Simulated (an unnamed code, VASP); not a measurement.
# CuF2 in two plane-wave programs

Aim: how closely do two programs agree when they are given the same cell, functional and k mesh? The structure shown is the end of the VASP relaxation below.

Method: plane waves, with VASP 6.6.1 beside it; single point at PBEsol, in the unnamed code.

## Step 1: Starting point

The cell holds 6 atoms: 2 Cu and 4 F. Its edges and angles: a = 3.747 Å, b = 3.747 Å, c = 18.607 Å, α = 90.0°, β = 90.0°, γ = 90.0°. It derives from CuF2. As first built, before any earlier steps moved the atoms (in the runner's words): kind sheets cut from a layered crystal; sheets 2. Vacuum lies along c.

## Step 2: VASP: relaxation, PBEsol

This run makes the geometry at which the two programs are then compared.

Lines of VASP's logs that name or quote its potential files are left out.

Input file INCAR:

```
SYSTEM = CuF2
PREC = Normal
ENCUT = 400
EDIFF = 1E-05
NELM = 120
ISMEAR = 0
SIGMA = 0.05
LREAL = .FALSE.
ALGO = Fast
GGA = PS
NBANDS = 31
LORBIT = 11
LWAVE = .FALSE.
LCHARG = .FALSE.
KPAR = 2
IBRION = 2
NSW = 40
ISIF = 2
EDIFFG = -0.03
POTIM = 0.4
MAXMIX = 40
IDIPOL = 3
LDIPOL = .TRUE.
DIPOL = 0.5 0.5 0.5
```

Input file POSCAR:

```
CuF2
1.0
    3.7470110000      0.0000000000      0.0000000000
    0.0000000000      3.7470110000      0.0000000000
    0.0000000000      0.0000000000     18.6073050000
Cu F
2 4
Direct
    0.0000000000      0.0000000000      0.5969324950
    0.0000000000      0.0000000000      0.4030675050
    0.0000000000      0.5000000000      0.5969324950
    0.5000000000      0.0000000000      0.5969324950
    0.0000000000      0.5000000000      0.4030675050
    0.5000000000      0.0000000000      0.4030675050
```

Input file KPOINTS:

```
Automatic mesh
0
Gamma
6 6 1
0 0 0
```

PAW data sets: Cu and F (PBE family, release 64).

Run with:

```console
> mpirun -np 2 vasp_std
```

Numbers of over 12 decimals in the logs are rounded to 6 here.

What it wrote:

```text
[banner, memory and clock lines left out]
running    2 mpi-ranks, on    1 nodes
 distrk:  each k-point on    1 cores,    2 groups
 distr:  one band on    1 cores,    1 groups

 POSCAR found type information on POSCAR CuF
 POSCAR found :  2 types and       6 ions
|                                                                             |
|               ----> ADVICE to this user running VASP <----                  |
|                                                                             |
|     You enforced a specific xc type in the INCAR file but a different       |
|     [... a line on the potential file left out ...]
|     I HOPE YOU KNOW WHAT YOU ARE DOING!                                     |
|                                                                             |

 LDA part: xc-table for (Slater+PW92), standard interpolation
 POSCAR, INCAR and KPOINTS ok, starting setup
 FFT: planning ... GRIDC
 FFT: planning ... GRID_SOFT
 FFT: planning ... GRID
 WAVECAR not read
 entering main loop
       N       E                     dE             d eps       ncg     rms          rms(c)
DAV:   1     0.548323451362E+03    0.54832E+03   -0.18402E+04   620   0.120E+03
DAV:   2     0.751061584385E+02   -0.47322E+03   -0.42244E+03   760   0.348E+02
DAV:   3    -0.264293493368E+02   -0.10154E+03   -0.99269E+02   916   0.184E+02
DAV:   4    -0.309938025402E+02   -0.45645E+01   -0.45508E+01   777   0.482E+01
DAV:   5    -0.311166838161E+02   -0.12288E+00   -0.12287E+00   832   0.741E+00    0.158E+01
RMM:   6    -0.254459451554E+02    0.56707E+01   -0.41052E+01   665   0.766E+01    0.877E+00
RMM:   7    -0.244939051986E+02    0.95204E+00   -0.11260E+01   715   0.361E+01    0.337E+00
RMM:   8    -0.245183630200E+02   -0.24458E-01   -0.16317E+00   689   0.577E+00    0.251E+00
RMM:   9    -0.245540699738E+02   -0.35707E-01   -0.10669E+00   670   0.105E+01    0.202E+00
RMM:  10    -0.244545525534E+02    0.99517E-01   -0.27190E-01   690   0.531E+00    0.276E-01
RMM:  11    -0.244613954409E+02   -0.68429E-02   -0.77434E-02   798   0.171E+00    0.198E-01
RMM:  12    -0.244611646730E+02    0.23077E-03   -0.43084E-03   680   0.588E-01    0.129E-01
RMM:  13    -0.244610764220E+02    0.88251E-04   -0.41291E-03   700   0.596E-01    0.707E-02
RMM:  14    -0.244618342095E+02   -0.75779E-03   -0.24910E-03   705   0.399E-01    0.104E-01
RMM:  15    -0.244617508877E+02    0.83322E-04   -0.93709E-04   701   0.238E-01    0.972E-03
RMM:  16    -0.244618772169E+02   -0.12633E-03   -0.48445E-04   712   0.149E-01    0.431E-02
RMM:  17    -0.244619201372E+02   -0.42920E-04   -0.13696E-04   631   0.119E-01    0.171E-02
RMM:  18    -0.244619888996E+02   -0.68762E-04   -0.10140E-04   599   0.859E-02    0.127E-02
RMM:  19    -0.244620584726E+02   -0.69573E-04   -0.26364E-05   406   0.515E-02    0.563E-03
RMM:  20    -0.244620758782E+02   -0.17406E-04   -0.76448E-06   363   0.287E-02    0.266E-03
RMM:  21    -0.244620826202E+02   -0.67420E-05   -0.37237E-06   354   0.161E-02
   1 F= -.24462083E+02 E0= -.24456968E+02  d E =-.244621E+02
 curvature:   0.00 expect dE= 0.000E+00 dE for cont linesearch  0.000E+00
 trial: gam= 0.00000 g(F)=  0.317E-03 g(S)=  0.000E+00 ort = 0.000E+00 (trialstep = 0.100E+01)
 search vector abs. value=  0.317E-03
 bond charge predicted
       N       E                     dE             d eps       ncg     rms          rms(c)
DAV:   1    -0.244623138192E+02   -0.23794E-03   -0.74803E-02   688   0.171E+00    0.438E-02
RMM:   2    -0.244624489079E+02   -0.13509E-03   -0.13602E-03   768   0.279E-01    0.636E-02
RMM:   3    -0.244623719878E+02    0.76920E-04   -0.59629E-04   737   0.173E-01    0.272E-02
RMM:   4    -0.244623670155E+02    0.49723E-05   -0.59357E-05   542   0.689E-02
   2 F= -.24462367E+02 E0= -.24457256E+02  d E =-.284395E-03
 ZBRENT: can't locate minimum, use default step
 trial-energy change:   -0.000284  1 .order   -0.000297   -0.000317   -0.000276
 step:   4.0000(harm=  7.8002)  dis= 0.00875  next Energy=   -24.463319 (dE=-0.124E-02)
 bond charge predicted
       N       E                     dE             d eps       ncg     rms          rms(c)
DAV:   1    -0.244622784753E+02    0.93512E-04   -0.67247E-01   660   0.513E+00    0.134E-01
RMM:   2    -0.244628724531E+02   -0.59398E-03   -0.97007E-03   691   0.786E-01    0.303E-02
RMM:   3    -0.244629225655E+02   -0.50112E-04   -0.12208E-03   715   0.268E-01    0.211E-02
RMM:   4    -0.244629527775E+02   -0.30212E-04   -0.13510E-04   550   0.103E-01    0.183E-02
RMM:   5    -0.244629800056E+02   -0.27228E-04   -0.54626E-05   434   0.588E-02    0.742E-03
RMM:   6    -0.244629912526E+02   -0.11247E-04   -0.20354E-05   373   0.413E-02    0.724E-03
RMM:   7    -0.244629965618E+02   -0.53091E-05   -0.44692E-06   360   0.298E-02
   3 F= -.24462997E+02 E0= -.24457893E+02  d E =-.913942E-03
 curvature:  -2.68 expect dE=-0.119E-03 dE for cont linesearch -0.115E-03
 trial: gam=-0.22778 g(F)=  0.443E-04 g(S)=  0.000E+00 ort = 0.117E-03 (trialstep = 0.160E+01)
 search vector abs. value=  0.768E-05
 reached required accuracy - stopping structural energy minimisation
```

From OUTCAR (step 2):

```text
ion  position               nearest neighbor table
   1  0.000  0.000  0.597-   3 1.87   4 1.87   3 1.87   4 1.87
   2  0.000  0.000  0.403-   5 1.87   6 1.87   5 1.87   6 1.87
   3  0.000  0.500  0.597-   1 1.87   1 1.87
   4  0.500  0.000  0.597-   1 1.87   1 1.87
   5  0.000  0.500  0.403-   2 1.87   2 1.87
   6  0.500  0.000  0.403-   2 1.87   2 1.87

  LATTYP: Found a simple tetragonal cell.
 ALAT       =     3.7470110000
 C/A-ratio  =     4.9659061583

 Subroutine GETGRP returns: Found 16 space group operations
 (whereof 16 operations were pure point group operations)

The static configuration has the point symmetry D_4h.

 Found     10 irreducible k-points:

   k-points           NKPTS =     10   k-points in BZ     NKDIM =     10   number of bands    NBANDS=     31

   dimension x,y,z NGX =    18 NGY =   18 NGZ =   96
   dimension x,y,z NGXF=    36 NGYF=   36 NGZF=  192

   ENCUT  =  400.0 eV  29.40 Ry    5.42 a.u.   6.11  6.11 30.34*2*pi/ulx,y,z

   NELECT =      50.0000    total number of electrons

 k-points in reciprocal lattice and weights: Automatic mesh
   0.00000000  0.00000000  0.00000000       0.028
   0.16666667  0.00000000  0.00000000       0.111
   0.33333333  0.00000000  0.00000000       0.111
   0.50000000  0.00000000  0.00000000       0.056
   0.16666667  0.16666667  0.00000000       0.111
   0.33333333  0.16666667  0.00000000       0.222
   0.50000000  0.16666667  0.00000000       0.111
   0.33333333  0.33333333  0.00000000       0.111
   0.50000000  0.33333333  0.00000000       0.111
   0.50000000  0.50000000  0.00000000       0.028

 dipolmoment           0.000000      0.000000      0.000000 electrons x Angstroem

 average (electrostatic) potential at core
       1 -74.8374       2 -74.8374       3 -82.8769       4 -82.8769       5 -82.8769
       6 -82.8769

 E-fermi :  -4.5014

 k-point     1 :       0.0000    0.0000    0.0000
  band No.  band energies     occupation
    ...
     22      -6.1060      2.00000
     23      -6.0866      2.00000
     24      -6.0862      2.00000
     25      -6.0593      2.00000
     26      -5.8421      2.00000
     27      -0.9577      0.00000
     28       0.1602      0.00000
     29       1.3462      0.00000
     30       2.2250      0.00000
     31       2.4015      0.00000

 k-point     2 :       0.1667    0.0000    0.0000
  band No.  band energies     occupation
    ...
     22      -5.8903      2.00000
     23      -5.8027      2.00000
     24      -5.7672      2.00000
     25      -5.5886      2.00000
     26      -5.5001      2.00000
     27      -0.4644      0.00000
     28       0.5846      0.00000
     29       1.5506      0.00000
     30       2.4668      0.00000
     31       2.7468      0.00000

 k-point     3 :       0.3333    0.0000    0.0000
  band No.  band energies     occupation
    ...
     22      -5.4792      2.00000
     23      -5.3048      2.00000
     24      -5.2772      2.00000
     25      -5.0682      2.00000
     26      -4.9317      2.00000
     27       0.7136      0.00000
     28       1.6327      0.00000
     29       2.0658      0.00000
     30       3.2293      0.00000
     31       3.7049      0.00000

  Total       -6.8948029     -6.8948029     -5.1451011      0.0000000      0.0000000      0.0000000
  in kB      -42.2842880    -42.2842880    -31.5537575      0.0000000      0.0000000      0.0000000
  external PRESSURE =     -38.7074445 kB  Pullay stress =       0.0000000 kB

  energy-cutoff  :      400.00
  volume of cell :      261.25
      direct lattice vectors                 reciprocal lattice vectors
     3.747011000  0.000000000  0.000000000     0.266879387  0.000000000  0.000000000
     0.000000000  3.747011000  0.000000000     0.000000000  0.266879387  0.000000000
     0.000000000  0.000000000 18.607305000     0.000000000  0.000000000  0.053742334

 POSITION                                       TOTAL-FORCE (eV/Angst)
 -----------------------------------------------------------------------------------
      0.00000      0.00000     11.09856         0.000000      0.000000     -0.022874
      0.00000      0.00000      7.50875        -0.000000      0.000000      0.022874
      0.00000      1.87351     11.11057        -0.000000     -0.000000      0.005040
      1.87351      0.00000     11.11057        -0.000000      0.000000      0.005040
      0.00000      1.87351      7.49673        -0.000000     -0.000000     -0.005040
      1.87351      0.00000      7.49673         0.000000      0.000000     -0.005040
 -----------------------------------------------------------------------------------
    total drift:                                0.000000      0.000000      0.000000

  FREE ENERGIE OF THE ION-ELECTRON SYSTEM (eV)
  ---------------------------------------------------
  free  energy   TOTEN  =       -24.4629965618 eV

  energy  without entropy=      -24.4527902491  energy(sigma->0) =      -24.45789341

 reached required accuracy - stopping structural energy minimisation

 vacuum level on the upper side and lower side of the slab         1.734         1.734

 total charge
# of ion       s       p       d       tot
------------------------------------------
    1        0.323   0.345   9.100   9.768
    2        0.323   0.345   9.100   9.768
    3        1.767   4.347   0.000   6.114
    4        1.767   4.347   0.000   6.114
    5        1.767   4.347   0.000   6.114
    6        1.767   4.347   0.000   6.114
--------------------------------------------------
tot          7.714  18.076  18.200  43.990

[... 3 further parts left out ...]
```

CONTCAR:

```
CuF2
   1.00000000000000
     3.7470110000000001    0.0000000000000000    0.0000000000000000
     0.0000000000000000    3.7470110000000001    0.0000000000000000
     0.0000000000000000    0.0000000000000000   18.6073050000000002
  Cu              F
     2     4
Direct
     0.0000000000000000    0.0000000000000000    0.5964624523718133
     0.0000000000000000    0.0000000000000000    0.4035375476281867
     0.0000000000000000    0.5000000000000000    0.5971081398119656
     0.5000000000000000    0.0000000000000000    0.5971081398119656
     0.0000000000000000    0.5000000000000000    0.4028918601880343
     0.5000000000000000    0.0000000000000000    0.4028918601880343
```

(Part 1 of 2 ends here.)

[Lines on the potential files, build, host, timing and source positions are cut from VASP's logs without a mark.]

[Logs are printed without paths, hosts, clocks, repeated set-up lines and the standing remarks that a program may print on its own settings, such as how far it seeks lower states.]

[Hosts, paths, dates, database ids (printed as entryN), source tags and the programs' standing remarks are cut or masked in the printed files.]
